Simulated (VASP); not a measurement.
# Zn (Zinc): phonons from a supercell

Aim: the phonon dispersion and thermal properties of Zn (Zinc). The start is a cell from a database of measured crystal structures.

Main program and level: VASP 6.6.1; PBEsol; plane waves and PAW (Zn).

Report form: the programs' logs are mostly left out.

The database entry behind the starting cell differs from later determinations by our own check (about 0.3 % long), so it need not match the best structure at ambient conditions.

## (1) Starting point

It takes space group P6_3/mmc (No. 194, hexagonal). Conventional cell: a = 2.670 Å, b = 2.670 Å, c = 4.966 Å, α = 90.00°, β = 90.00°, γ = 120.00°. Nearest to Zn lie 12 Zn at 2.67 to 2.92 Å.

Structure file:

```
Zn
1.0
     2.67000    0.00000    0.00000
    -1.33500    2.31229    0.00000
     0.00000    0.00000    4.96600
Zn
2
Direct
  0.66667 0.33333 0.75000
  0.33333 0.66667 0.25000
```

## (2) Relax the host

The later steps need the crystal at this functional's own lattice; a raised cutoff keeps the stress reliable while the cell changes.

Contents of INCAR:

```
SYSTEM = Zn
PREC = Accurate
ENCUT = 360
EDIFF = 1E-06
NELM = 120
ISMEAR = 0
SIGMA = 0.05
LREAL = .FALSE.
ALGO = Normal
GGA = PS
NBANDS = 18
LORBIT = 11
LWAVE = .FALSE.
LCHARG = .FALSE.
KPAR = 4
IBRION = 2
NSW = 40
ISIF = 3
EDIFFG = -0.02
POTIM = 0.4
```

Contents of POSCAR:

```
Zn
1.0
    2.6700000000      0.0000000000      0.0000000000
   -1.3350000000      2.3122878281      0.0000000000
    0.0000000000      0.0000000000      4.9660000000
Zn
2
Direct
    0.6666666667      0.3333333333      0.7500000000
    0.3333333333      0.6666666667      0.2500000000
```

Contents of KPOINTS:

```
Automatic mesh
0
Gamma
8 8 4
0 0 0
```

PAW data sets: Zn (PBE family, release 64).

Started as:

```bash
$ mpirun -np 4 vasp_std
```

Wall time 25 s (4 MPI ranks of Intel Xeon Platinum 8488C (Sapphire Rapids), shared host); peak memory 0.61 GiB; 93 s of CPU time.

The k-mesh is coarse for a metal. The PAW data sets were made with PBE, which is usual practice but a small mismatch for other functionals. After so large a change of volume the plane waves of the start cell no longer fit, so the final stress carries a basis-set error. The run keeps the 24 symmetry operations of its start, so it cannot find a distortion of lower symmetry.

Step by step:

| step | energy less that of the first step (eV) | largest force (eV/Å) | pressure (GPa) | volume (Å³) |
| --- | --- | --- | --- | --- |
| 1 | 0.0000 | 0.0000 | -5.81 | 30.66 |
| 2 | -0.0493 | 0.0000 | -1.36 | 28.73 |
| 3 | -0.0534 | 0.0000 | 0.96 | 28.00 |
| 4 | -0.0709 | 0.0000 | 1.47 | 27.56 |
| 5 | -0.0581 | 0.0000 | 7.57 | 26.15 |
| 6 | -0.0904 | 0.0000 | 3.25 | 27.04 |
| 7 | -0.0874 | 0.0000 | 5.48 | 26.54 |
| 8 | -0.0939 | 0.0000 | 4.10 | 26.82 |
| 9 | -0.1053 | 0.0000 | 0.51 | 27.72 |
| 10 | -0.1063 | 0.0000 | 1.25 | 27.51 |
| 11 | -0.1085 | 0.0000 | 0.10 | 27.80 |

| conventional cell, symmetrised | before | after | change |
| --- | --- | --- | --- |
| a (Å) | 2.670 | 2.682 | +0.4 % |
| b (Å) | 2.670 | 2.682 | +0.4 % |
| c (Å) | 4.966 | 4.464 | -10.1 % |
| volume (Å³/atom) | 15.33 | 13.90 | -9.3 % |

Final coordinates:

```xyz
2
Lattice="2.6818 0.0000 0.0000 -1.3409 2.3225 0.0000 0.0000 0.0000 4.4640" Properties=species:S:1:pos:R:3 pbc="T T T"
Zn    1.3409    0.7742    3.3480
Zn    0.0000    1.5483    1.1160
```

This step gave:

- electronic cycles: 82
- electrons: 24
- free energy (TOTEN): -3.210 eV
- energy at zero smearing: -3.210 eV
- Fermi energy: 3.607 eV
- pressure: 0.1043 GPa
- metallic: yes

The run ended after 11 ionic steps, 0.109 eV below its first step, once forces and stress met EDIFFG = -0.02.

An edge changed by 10 % against the database cell. In a metal the coarse mesh may share the blame.

## (3) Relax the host again, on a new basis

The volume changed by more than 5 %, so the plane waves of the start no longer fit; a second relaxation removes that error.

Edit INCAR of step 2 so:

```diff
@@ -16,3 +16,3 @@
 IBRION = 2
-NSW = 40
+NSW = 30
 ISIF = 3
```

Contents of POSCAR:

```
Zn
1.0
    2.6817721276      0.0000000000      0.0000000000
   -1.3408860638      2.3224827896      0.0000000000
    0.0000000000      0.0000000000      4.4640270395
Zn
2
Direct
    0.6666666667      0.3333333333      0.7500000000
    0.3333333333      0.6666666667      0.2500000000
```

KPOINTS is that of step 2.

Started as:

```bash
$ mpirun -np 4 vasp_std
```

The job ended after 3.6 s (4 MPI ranks; peak memory 0.5 GiB).

Little changed from the start: no atom moved by 0.005 Å and no cell edge by 0.1 %.

Numbers from this step:

* electronic cycles: 11
* free energy (TOTEN): -3.199 eV
* energy at zero smearing: -3.199 eV
* Fermi energy: 3.608 eV
* pressure: 0.06386 GPa

The start already met the threshold, so nothing moved.

## (4) Tight relaxation

Force constants are second derivatives, so residual forces and stress must first be far smaller than in an ordinary relaxation. Mesh or cutoff differ from the step before, as the input shows, which can move the cell too.

Contents of INCAR:

```
SYSTEM = Zn
PREC = Accurate
ENCUT = 350
EDIFF = 1E-08
NELM = 120
ISMEAR = 1
SIGMA = 0.2
LREAL = .FALSE.
ALGO = Fast
GGA = PS
NBANDS = 18
LORBIT = 11
LWAVE = .FALSE.
LCHARG = .FALSE.
KPAR = 4
IBRION = 1
NSW = 30
ISIF = 3
EDIFFG = -0.002
POTIM = 0.4
```

POSCAR is that of step 3.

Contents of KPOINTS:

```
Automatic mesh
0
Gamma
14 14 8
0 0 0
```

Started as:

```bash
$ mpirun -np 4 vasp_std
```

Run time: 62 s. Hardware: 4 MPI ranks; peak memory 0.62 GiB; 4.1 min of CPU time.

Step by step:

| step | energy less that of the first step (eV) | largest force (eV/Å) | pressure (GPa) | volume (Å³) |
| --- | --- | --- | --- | --- |
| 1 | 0.0000 | 0.0000 | 0.32 | 27.80 |
| 2 | -0.0018 | 0.0000 | -0.02 | 27.89 |
| 3 | -0.0051 | 0.0000 | 0.01 | 27.88 |
| 4 | 0.0479 | 0.0000 | 1.72 | 27.70 |
| 5 | -0.0031 | 0.0000 | 2.09 | 27.63 |
| 6 | -0.0085 | 0.0000 | -1.00 | 28.26 |
| 7 | -0.0098 | 0.0000 | -0.11 | 28.05 |
| 8 | -0.0098 | 0.0000 | -0.01 | 28.02 |
| 9 | -0.0098 | 0.0000 | -0.01 | 28.00 |
| 10 | -0.0099 | 0.0000 | -0.01 | 27.99 |
| 11 | -0.0099 | 0.0000 | 0.00 | 27.99 |

| conventional cell, symmetrised | before | after | change |
| --- | --- | --- | --- |
| a (Å) | 2.682 | 2.641 | -1.5 % |
| b (Å) | 2.682 | 2.641 | -1.5 % |
| c (Å) | 4.464 | 4.634 | +3.8 % |
| volume (Å³/atom) | 13.90 | 14.00 | +0.7 % |

Final coordinates:

```
Zn
1.0
     2.64091    0.00000    0.00000
    -1.32045    2.28709    0.00000
     0.00000    0.00000    4.63426
Zn
2
Direct
  0.66667 0.33333 0.75000
  0.33333 0.66667 0.25000
```

Numbers from this step:

* electronic cycles: 111
* free energy (TOTEN): -3.172 eV
* energy at zero smearing: -3.172 eV
* Fermi energy: 3.553 eV
* pressure: -0.002110 GPa

The run ended after 11 ionic steps, 0.010 eV below its first step, once forces and stress met EDIFFG = -0.002.

## (5) Force constants in the supercell

System of this step: Zn (Zinc). It takes space group P6_3/mmc (No. 194, hexagonal). The conventional cell has a = 2.641 Å, b = 2.641 Å, c = 4.634 Å, α = 90.00°, β = 90.00°, γ = 120.00°. Nearest to Zn lie 12 Zn at 2.64 to 2.77 Å.

Each independent atom is moved by 0.015 Å both ways; the forces give the force constants out to half the supercell.

Contents of INCAR:

```
SYSTEM = Zn
PREC = Accurate
ENCUT = 350
EDIFF = 1E-07
NELM = 120
ISMEAR = 1
SIGMA = 0.2
LREAL = Auto
ALGO = Fast
GGA = PS
LWAVE = .FALSE.
LCHARG = .FALSE.
KPAR = 4
IBRION = 6
NSW = 1
NFREE = 2
POTIM = 0.015
ISIF = 0
ADDGRID = .TRUE.
```

Contents of POSCAR:

```
Zn
1.0
    7.9227235317      0.0000000000      0.0000000000
   -3.9613617657      6.8612798454      0.0000000000
    0.0000000000      0.0000000000      9.2685252968
Zn
36
Direct
    0.2222222222      0.1111111111      0.3750000000
    0.2222222222      0.1111111111      0.8750000000
    0.2222222222      0.4444444444      0.3750000000
    0.2222222222      0.4444444444      0.8750000000
    0.2222222222      0.7777777778      0.3750000000
    0.2222222222      0.7777777778      0.8750000000
    0.5555555556      0.1111111111      0.3750000000
    0.5555555556      0.1111111111      0.8750000000
    0.5555555556      0.4444444444      0.3750000000
    0.5555555556      0.4444444444      0.8750000000
    0.5555555556      0.7777777778      0.3750000000
    0.5555555556      0.7777777778      0.8750000000
    0.8888888889      0.1111111111      0.3750000000
    0.8888888889      0.1111111111      0.8750000000
    0.8888888889      0.4444444444      0.3750000000
    0.8888888889      0.4444444444      0.8750000000
    0.8888888889      0.7777777778      0.3750000000
    0.8888888889      0.7777777778      0.8750000000
    0.1111111111      0.2222222222      0.1250000000
    0.1111111111      0.2222222222      0.6250000000
    0.1111111111      0.5555555556      0.1250000000
    0.1111111111      0.5555555556      0.6250000000
    0.1111111111      0.8888888889      0.1250000000
    0.1111111111      0.8888888889      0.6250000000
    0.4444444444      0.2222222222      0.1250000000
    0.4444444444      0.2222222222      0.6250000000
    0.4444444444      0.5555555556      0.1250000000
    0.4444444444      0.5555555556      0.6250000000
    0.4444444444      0.8888888889      0.1250000000
    0.4444444444      0.8888888889      0.6250000000
    0.7777777778      0.2222222222      0.1250000000
    0.7777777778      0.2222222222      0.6250000000
    0.7777777778      0.5555555556      0.1250000000
    0.7777777778      0.5555555556      0.6250000000
    0.7777777778      0.8888888889      0.1250000000
    0.7777777778      0.8888888889      0.6250000000
```

Contents of KPOINTS:

```
Automatic mesh
0
Gamma
5 5 4
0 0 0
```

Started as:

```bash
$ mpirun -np 4 vasp_std
```

Wall time 65 min (4 MPI ranks); peak memory 12 GiB.

The last energy, forces, stress and levels in OUTCAR belong to the last displaced cell, not to the cell of POSCAR.

This step gave:

```
electrons          : 432
lowest frequency   : -4.06e-6 cm⁻¹
highest frequency  : 210.7 cm⁻¹
dynamically stable : yes
zero point energy  : 23.07 meV/atom
heat capacity 300  : 24.14 J/K/mol of atoms
entropy 300        : 40.10 J/K/mol of atoms
```

No long-range dipole term. Phonon branches along the path, in cm⁻¹:

| point | branch 1 | branch 2 | branch 3 | branch 4 | branch 5 | branch 6 |
| --- | --- | --- | --- | --- | --- | --- |
| Γ | 0 | 0 | 0 | 84 | 84 | 177 |
| 0.53 of the way | 56 | 88 | 108 | 142 | 154 | 162 |
| M | 61 | 98 | 108 | 120 | 193 | 209 |
| 0.53 of the way | 55 | 83 | 128 | 140 | 182 | 198 |
| K | 59 | 59 | 156 | 162 | 162 | 183 |
| 0.47 of the way | 57 | 105 | 119 | 130 | 163 | 168 |
| Γ | 0 | 0 | 0 | 84 | 84 | 177 |
| 0.47 of the way | 38 | 38 | 45 | 81 | 81 | 159 |
| A | 68 | 68 | 68 | 68 | 106 | 106 |
| 0.47 of the way | 88 | 88 | 93 | 93 | 162 | 162 |
| L | 96 | 96 | 108 | 108 | 209 | 209 |
| 0.53 of the way | 90 | 90 | 134 | 134 | 196 | 196 |
| H | 86 | 86 | 168 | 168 | 169 | 169 |
| 0.47 of the way | 90 | 90 | 111 | 111 | 178 | 178 |
| A | 68 | 68 | 68 | 68 | 106 | 106 |
| jump to L | 96 | 96 | 108 | 108 | 209 | 209 |
| 0.53 of the way | 75 | 100 | 107 | 116 | 199 | 210 |
| M | 61 | 98 | 108 | 120 | 193 | 209 |
| jump to K | 59 | 59 | 156 | 162 | 162 | 183 |
| 0.47 of the way | 73 | 73 | 159 | 164 | 164 | 180 |
| H | 86 | 86 | 168 | 168 | 169 | 169 |

The phonon density of states has structure finer than the step of the table below, so its rows give means over 10 cm⁻¹, whole bins alone (the curve runs from -14.3 to 231 cm⁻¹). Peaks (cm⁻¹: height): 60.4: 0.0396, 107.0: 0.0709, 157.3: 0.0320, 189.2: 0.0679.

The phonon density of states by frequency; means over each step:

frequency (cm⁻¹), phonon density of states (states/cm⁻¹/cell) and a bar:
```
        0     0.0000 
       10     0.0002 
       20     0.0010 
       30     0.0024 #
       40     0.0045 ##
       50     0.0103 #####
       60     0.0331 ################
       70     0.0289 ##############
       80     0.0375 ##################
       90     0.0572 ###########################
      100     0.0627 ##############################
      110     0.0617 #############################
      120     0.0494 ########################
      130     0.0341 ################
      140     0.0239 ###########
      150     0.0196 #########
      160     0.0238 ###########
      170     0.0238 ###########
      180     0.0385 ##################
      190     0.0504 ########################
      200     0.0283 ##############
      210     0.0089 ####
      220     0.0000
```

The heat capacity at constant volume by temperature:

| temperature (K) | heat capacity at constant volume (J/K/mol of atoms) |
| --- | --- |
| 0 | 0 |
| 50 | 10.5 |
| 100 | 19.0 |
| 150 | 22.0 |
| 200 | 23.2 |
| 250 | 23.8 |
| 275 | 24.0 |
| 325 | 24.3 |
| 375 | 24.4 |
| 425 | 24.5 |
| 475 | 24.6 |
| 525 | 24.7 |
| 575 | 24.7 |
| 625 | 24.8 |
| 675 | 24.8 |
| 725 | 24.8 |
| 750 | 24.8 |
| 800 | 24.8 |
| 850 | 24.8 |
| 900 | 24.9 |
| 950 | 24.9 |
| 1000 | 24.9 |

Table of vibrational entropy by temperature:

| temperature (K) | vibrational entropy (J/K/mol of atoms) |
| --- | --- |
| 0 | 0 |
| 25 | 0.881 |
| 50 | 5.19 |
| 75 | 10.6 |
| 100 | 15.6 |
| 125 | 20.1 |
| 150 | 24.0 |
| 200 | 30.5 |
| 225 | 33.2 |
| 250 | 35.7 |
| 275 | 38.0 |
| 300 | 40.1 |
| 325 | 42.0 |
| 350 | 43.8 |
| 375 | 45.5 |
| 400 | 47.1 |
| 425 | 48.6 |
| 450 | 50.0 |
| 475 | 51.3 |
| 525 | 53.8 |
| 550 | 54.9 |
| 575 | 56.0 |
| 600 | 57.1 |
| 625 | 58.1 |
| 650 | 59.1 |
| 675 | 60.0 |
| 700 | 60.9 |
| 725 | 61.8 |
| 750 | 62.6 |
| 775 | 63.4 |
| 800 | 64.2 |
| 850 | 65.7 |
| 875 | 66.4 |
| 900 | 67.1 |
| 925 | 67.8 |
| 950 | 68.5 |
| 975 | 69.1 |
| 1000 | 69.8 |

## (6) Results

```json
{
  "highest frequency": "211 cm⁻¹",
  "lowest frequency": "-4.1e-6 cm⁻¹",
  "zero point energy": "23.1 meV/atom",
  "heat capacity 300": "24.1 J/K/mol of atoms",
  "entropy 300": "40.1 J/K/mol of atoms"
}
```

The spectrum reaches 211 cm⁻¹, and its lowest point lies at 0 cm⁻¹. No mode is imaginary, so the structure is a local minimum as far as this supercell can tell. Frequencies between the wave vectors that fit the supercell are interpolated. The relaxed cell's volume lies -8.7 % from the database cell's, so the frequencies belong to that other cell.

[Lines on the potential files, build, host, timing and source positions are cut from VASP's logs without a mark.]

[Logs are printed without paths, hosts, clocks, repeated set-up lines and the standing remarks that a program may print on its own settings, such as how far it seeks lower states.]

[Hosts, paths, dates, database ids (printed as entryN), source tags and the programs' standing remarks are cut or masked in the printed files.]

[Runs that stopped without an error message from VASP are left out.]
